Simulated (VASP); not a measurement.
# Li3Eu (Fm-3m) in VASP: single point with PBEsol

Aim: the single point of Li3Eu with PBEsol.

Everything below comes from runs of VASP 6.6.1. Logs are shortened: lines on timing, memory, paths and dates and some standing lists are left out, and cuts for length are marked.

**1. The cell of the first run**

Symmetry: Fm-3m, No. 225, cubic system. The conventional cell has a = 7.742 Å, b = 7.742 Å, c = 7.742 Å, α = 90.00°, β = 90.00°, γ = 90.00°. Li (site symmetry -43m) has 10 Li at 3.35 to 3.87 Å and 4 Eu at 3.35 Å within 4.4 Å. Within 4.4 Å of Li (site symmetry m-3m) lie 8 Li at 3.35 Å and 6 Eu at 3.87 Å. Within 4.4 Å of Eu (site symmetry m-3m) lie 14 Li at 3.35 to 3.87 Å.

**2. Single point, PBEsol, collinear spin, ferromagnetic start**

The input, INCAR:

```
PREC = Accurate
ENCUT = 520
EDIFF = 1E-7
ISMEAR = -1
SIGMA = 0.1
LREAL = F
LASPH = T
NELM = 150
ALGO = Normal
ISIF = 2
LWAVE = F
LCHARG = F
ISPIN = 2
MAGMOM = 0 0 0 7
LORBIT = 11
LMAXMIX = 6
GGA = PS
NBANDS = 25
```

The input, KPOINTS:

```
Automatic mesh
0
Gamma
  6 6 6
```

The input, POSCAR:

```
Li3Eu
1.0
    0.0000000000      3.8707910000      3.8707910000
    3.8707910000      0.0000000000      3.8707910000
    3.8707910000      3.8707910000      0.0000000000
Li Eu
3 1
Direct
    0.2500000000      0.2500000000      0.2500000000
    0.7500000000      0.7500000000      0.7500000000
    0.5000000000      0.5000000000      0.5000000000
    0.0000000000      0.0000000000      0.0000000000
```

Potentials or basis: VASP PAW PBE potentials, release 64 (Li_sv, Eu).

The run is started by

```console
cat potpaw_PBE.64/Li_sv/POTCAR potpaw_PBE.64/Eu/POTCAR > POTCAR
mpirun -np 1 vasp_std > vasp.out
```

OUTCAR:

```text
PREC = Accurate
   ENCUT = 520
   EDIFF = 1E-7
   ISMEAR = -1
   LREAL = F
   LASPH = T
   NELM = 150
   ISIF = 2
   ISPIN = 2
   LORBIT = 11
   GGA = PS

 ion  position               nearest neighbor table
   1  0.250  0.250  0.250-
   2  0.750  0.750  0.750-
   3  0.500  0.500  0.500-
   4  0.000  0.000  0.000-

  LATTYP: Found a face centered cubic cell.
 ALAT       =     7.7415820000

  Lattice vectors:

 A1 = (   0.0000000000,   3.8707910000,   3.8707910000)
 A2 = (   3.8707910000,   0.0000000000,   3.8707910000)
 A3 = (   3.8707910000,   3.8707910000,   0.0000000000)

Analysis of symmetry for initial positions (statically):
=====================================================================
 Subroutine PRICEL returns:
 Original cell was already a primitive cell.

 Routine SETGRP: Setting up the symmetry group for a
 face centered cubic supercell.

 Subroutine GETGRP returns: Found 48 space group operations
 (whereof 48 operations were pure point group operations)
 out of a pool of 48 trial point group operations.

The static configuration has the point symmetry O_h .

Analysis of symmetry for dynamics (positions and initial velocities):
=====================================================================
 Subroutine PRICEL returns:
 Original cell was already a primitive cell.

 Routine SETGRP: Setting up the symmetry group for a
 face centered cubic supercell.

 Subroutine GETGRP returns: Found 48 space group operations
 (whereof 48 operations were pure point group operations)
 out of a pool of 48 trial point group operations.

The dynamic configuration has the point symmetry O_h .

Analysis of structural, dynamic, and magnetic symmetry:
=====================================================================
 Subroutine PRICEL returns:
 Original cell was already a primitive cell.

 Routine SETGRP: Setting up the symmetry group for a
 face centered cubic supercell.

 Subroutine GETGRP returns: Found 48 space group operations
 (whereof 48 operations were pure point group operations)
 out of a pool of 48 trial point group operations.

The overall configuration has the point symmetry O_h .

 Subroutine INISYM returns: Found 48 space group operations
 (whereof 48 operations are pure point group operations),
 and found     1 'primitive' translations

----------------------------------------------------------------------------------------

                                     Primitive cell

  volume of cell :     115.9923

  direct lattice vectors                    reciprocal lattice vectors
     0.000000000  3.870791000  3.870791000    -0.129172564  0.129172564  0.129172564
     3.870791000  0.000000000  3.870791000     0.129172564 -0.129172564  0.129172564
     3.870791000  3.870791000  0.000000000     0.129172564  0.129172564 -0.129172564

  length of vectors
     5.474125129  5.474125129  5.474125129     0.223733445  0.223733445  0.223733445

  position of ions in fractional coordinates (direct lattice)
     0.250000000  0.250000000  0.250000000
     0.750000000  0.750000000  0.750000000
     0.500000000  0.500000000  0.500000000
     0.000000000  0.000000000  0.000000000

  ion indices of the primitive-cell ions
   primitive index   ion index
                 1           1
                 2           2
                 3           3
                 4           4

----------------------------------------------------------------------------------------

 KPOINTS: Automatic mesh

Automatic generation of k-mesh.
 Grid dimensions read from file:
 generate k-points for:    6    6    6

 Generating k-lattice:

  Cartesian coordinates                     Fractional coordinates (reciprocal lattice)
    -0.021528761  0.021528761  0.021528761     0.166666667  0.000000000  0.000000000
     0.021528761 -0.021528761  0.021528761     0.000000000  0.166666667  0.000000000
     0.021528761  0.021528761 -0.021528761     0.000000000  0.000000000  0.166666667

  Length of vectors
     0.037288907  0.037288907  0.037288907

  Shift w.r.t. Gamma in fractional coordinates (k-lattice)
     0.000000000  0.000000000  0.000000000

 Subroutine IBZKPT returns following result:
 ===========================================

 Found     16 irreducible k-points:

 Following reciprocal coordinates:
            Coordinates               Weight
  0.000000  0.000000  0.000000      1.000000
  0.166667  0.000000  0.000000      8.000000
  0.333333  0.000000  0.000000      8.000000
  0.500000  0.000000  0.000000      4.000000
  0.166667  0.166667  0.000000      6.000000
  0.333333  0.166667  0.000000     24.000000
[... 8 lines left out ...]
 -0.333333  0.333333  0.166667     24.000000
 -0.333333  0.500000  0.166667     12.000000
   k-points           NKPTS =     16   k-points in BZ     NKDIM =     16   number of bands    NBANDS=     25
   number of dos      NEDOS =    301   number of ions     NIONS =      4
   total plane-waves  NPLWV =  74088
   dimension x,y,z NGX =    42 NGY =   42 NGZ =   42
   dimension x,y,z NGXF=    84 NGYF=   84 NGZF=   84
   ions per type =               3   1
   NGX,Y,Z   is equivalent  to a cutoff of  12.76, 12.76, 12.76 a.u.
   NGXF,Y,Z  is equivalent  to a cutoff of  25.51, 25.51, 25.51 a.u.
 SYSTEM =  unknown system
   PREC   = accura    normal or accurate (medium, high low for compatibility)
   ISTART =      0    job   : 0-new  1-cont  2-samecut
   ICHARG =      2    charge: 1-file 2-atom 10-const
   ISPIN  =      2    spin polarized calculation?
   LNONCOLLINEAR =      F non collinear calculations
   LSORBIT =      F    spin-orbit coupling
   LASPH  =      T    aspherical Exc in radial PAW
   ENCUT  =  520.0 eV  38.22 Ry    6.18 a.u.  10.18 10.18 10.18*2*pi/ulx,y,z
   NELM   =    150;   NELMIN=  2; NELMDL= -5     # of ELM steps
   EDIFF  = 0.1E-06   stopping-criterion for ELM
   LREAL  =      F    real-space projection
   EDIFFG = 0.1E-05   stopping-criterion for IOM
   NSW    =      0    number of steps for IOM
   IBRION =     -1    ionic relax: 0-MD 1-quasi-New 2-CG
   NFREE  =      0    steps in history (QN), initial steepest desc. (CG)
   ISIF   =      2    stress and relaxation
   ISYM   =      2    0-nonsym 1-usesym 2-fastsym
   POTIM  = 0.5000    time-step for ionic-motion
   TEBEG  =    0.0;   TEEND  =   0.0 temperature during run
   PSTRESS=    0.0 pullay stress
   NELECT =      26.0000    total number of electrons
   NUPDOWN=      -1.0000    fix difference up-down
   EMIN   =  10.00;   EMAX   =-10.00  energy-range for DOS
   EFERMI =   0.00;   METHOD = LEGACY
   ISMEAR =    -1;   SIGMA  =   0.10  broadening in eV -4-tet -1-fermi 0-gaus
   EFERMI_NEDOS =   21; number of points for ismear=-14 and -15
   IALGO  =     38    algorithm
   IMIX   =      4    mixing-type and parameters
     AMIX     =   0.40;   BMIX     =  1.00
     AMIX_MAG =   1.60;   BMIX_MAG =  1.00
  volume/ion in A,a.u.               =      29.00       195.69
  Fermi-wavevector in a.u.,A,eV,Ry     =   0.994465  1.879267 13.455630  0.988961
  Thomas-Fermi vector in A             =   2.126418
   LORBIT       =     11    0 simple, 1 ext, 2 COOP (PROOUT), +10 PAW based schemes
   GGA     = PS    functional components
   LHFCALC =     F    Hartree Fock is set to
   AEXX    =    0.0000 exact exchange contribution
   IVDW    =     0    specifies the selected vdW correction
   LEPSILON=     F    determine dielectric tensor
   LRPA    =     F    only Hartree local field effects (RPA)
 spin polarized calculation
  energy-cutoff  :      520.00
  volume of cell :      115.99
 maximum number of plane-waves:      3143
 NGX is ok and might be reduce to    42
   NGX = 21   NGY = 21   NGZ = 21

 number of electron      26.0000022 magnetization       7.5911535

 Free energy of the ion-electron system (eV)
  ---------------------------------------------------
  ext. energy  EPLUGINS =         0.00000000
  ---------------------------------------------------
  free energy    TOTEN  =       -17.10731337 eV

  energy without entropy =      -16.95350414  energy(sigma->0) =      -17.03040876

 E-fermi :   0.7671     XC(G=0):  -7.4440

 val. band max:        0.7465699949   @ k =   0.3333   0.1667   0.0000
 cond. band min:       0.8808371640   @ k =   0.1667   0.1667   0.0000
 fundamental gap:      0.1342671691
 Fermi energy:         0.7671145542

 spin component 1

 k-point     1 :       0.0000    0.0000    0.0000
  band No.  band energies     occupation
      1     -45.3114      1.00000
      2     -45.3103      1.00000
      3     -45.0797      1.00000
      4     -41.0339      1.00000
      5     -19.8187      1.00000
      6     -19.8187      1.00000
[... 17 lines left out ...]
     24       5.9703      0.00000
     25       6.0015      0.00000
[... 396 lines left out ...]
      2     -45.3108      1.00000
      3     -45.0798      1.00000
      4     -41.0338      1.00000
      5     -19.8272      1.00000
      6     -19.8246      1.00000
[... 17 lines left out ...]
     24       6.3609      0.00000
     25       7.1575      0.00000
 Fermi energy:         0.7671145542

 spin component 2

 k-point     1 :       0.0000    0.0000    0.0000
  band No.  band energies     occupation
      1     -45.2838      1.00000
      2     -45.2828      1.00000
      3     -45.0739      1.00000
      4     -37.9111      1.00000
      5     -17.5065      1.00000
      6     -17.5065      1.00000
[... 17 lines left out ...]
     24       6.6400      0.00000
     25       6.6406      0.00000
[... 397 lines left out ...]
      3     -45.0740      1.00000
      4     -37.9108      1.00000
      5     -17.5195      1.00000
      6     -17.5156      1.00000
[... 17 lines left out ...]
     24       7.1565      0.00000
     25       7.8240      0.00000

------------------------ aborting loop because EDIFF is reached ----------------------------------------

  FORCE on cell =-STRESS in cart. coord.  units (eV):
  Direction    XX          YY          ZZ          XY          YZ          ZX
  --------------------------------------------------------------------------------------
  -------------------------------------------------------------------------------------
  Total       -0.7683277     -0.7683277     -0.7683277     -0.0000000     -0.0000000     -0.0000000
  in kB      -10.6127499    -10.6127499    -10.6127499     -0.0000000     -0.0000000     -0.0000000
  external PRESSURE =     -10.6127499 kB  Pullay stress =       0.0000000 kB

 VOLUME and BASIS-vectors are now :
 -----------------------------------------------------------------------------
  energy-cutoff  :      520.00
  volume of cell :      115.99
      direct lattice vectors                 reciprocal lattice vectors
     0.000000000  3.870791000  3.870791000    -0.129172564  0.129172564  0.129172564
     3.870791000  0.000000000  3.870791000     0.129172564 -0.129172564  0.129172564
     3.870791000  3.870791000  0.000000000     0.129172564  0.129172564 -0.129172564

 POSITION                                       TOTAL-FORCE (eV/Angst)
 -----------------------------------------------------------------------------------
      1.93540      1.93540      1.93540         0.000000      0.000000      0.000000
      5.80619      5.80619      5.80619        -0.000000     -0.000000     -0.000000
      3.87079      3.87079      3.87079         0.000000      0.000000     -0.000000
      0.00000      0.00000      0.00000         0.000000     -0.000000     -0.000000
 -----------------------------------------------------------------------------------
    total drift:                               -0.000000      0.000000      0.000000

  FREE ENERGIE OF THE ION-ELECTRON SYSTEM (eV)
  ---------------------------------------------------
  free  energy   TOTEN  =       -17.1073133683 eV

  energy  without entropy=      -16.9535041425  energy(sigma->0) =      -17.03040876

 total charge

# of ion       s       p       d       f       tot
--------------------------------------------------
    1        2.034   0.040   0.000   0.000   2.074
    2        2.034   0.040   0.000   0.000   2.074
    3        2.026   0.036   0.000   0.000   2.062
    4        2.064   5.709   0.235   6.680  14.688
--------------------------------------------------
tot          8.158   5.824   0.235   6.680  20.898

 magnetization (x)

# of ion       s       p       d       f       tot
--------------------------------------------------
    1        0.005   0.008   0.000   0.000   0.013
    2        0.005   0.008   0.000   0.000   0.013
    3       -0.001   0.005   0.000   0.000   0.005
    4       -0.002  -0.094   0.120   6.678   6.703
--------------------------------------------------
tot          0.007  -0.073   0.120   6.678   6.733
```

Wall time 3.2 min (1 thread of Intel Xeon Platinum 8488C (Sapphire Rapids), shared host); peak memory 0.36 GiB.

What came out:

```
Free energy                                           : -17.1073 eV
Net moment                                            : 7.59 μB per cell
Site moments                                          : Li +0.01; Eu +6.70 μB
Valence electrons inside the program's atomic spheres : Li 2.07, 2.06 (each value once); Eu 14.69
```

Levels at points of the mesh, in eV from the Fermi level:
Spin up:
```
           k point  band 15  band 16  band 17  band 18  band 19  band 20
(0.00, 0.00, 0.00)    -0.43     0.21     0.21     0.21     1.73     1.73
(0.50, 0.00, 0.00)    -0.44    -0.43     0.13     0.13     1.74     2.12
(0.50, 0.50, 0.00)    -0.45    -0.43    -0.14     0.47     0.47     1.15
```
Spin down:
| k point | band 7 | band 8 | band 9 | band 10 | band 11 | band 12 |
| --- | --- | --- | --- | --- | --- | --- |
| (0.00, 0.00, 0.00) | -18.27 | -3.32 | 0.80 | 0.80 | 0.80 | 2.54 |
| (0.50, 0.00, 0.00) | -18.28 | -1.86 | -1.21 | 0.65 | 0.65 | 2.57 |
| (0.50, 0.50, 0.00) | -18.28 | -1.44 | -0.62 | 0.41 | 0.73 | 0.73 |

Caveat: the cutoff is under 1.25 times the usual one of these potentials, so pressure, stress and relaxed cells hold a basis-set (Pulay) error; the PAW data sets were made with another functional, which shifts forces and pressure a little; spin-orbit coupling is left out, which moves the levels of the heavy elements; semilocal functionals describe open f shells poorly, which spoils levels, moments and volumes.
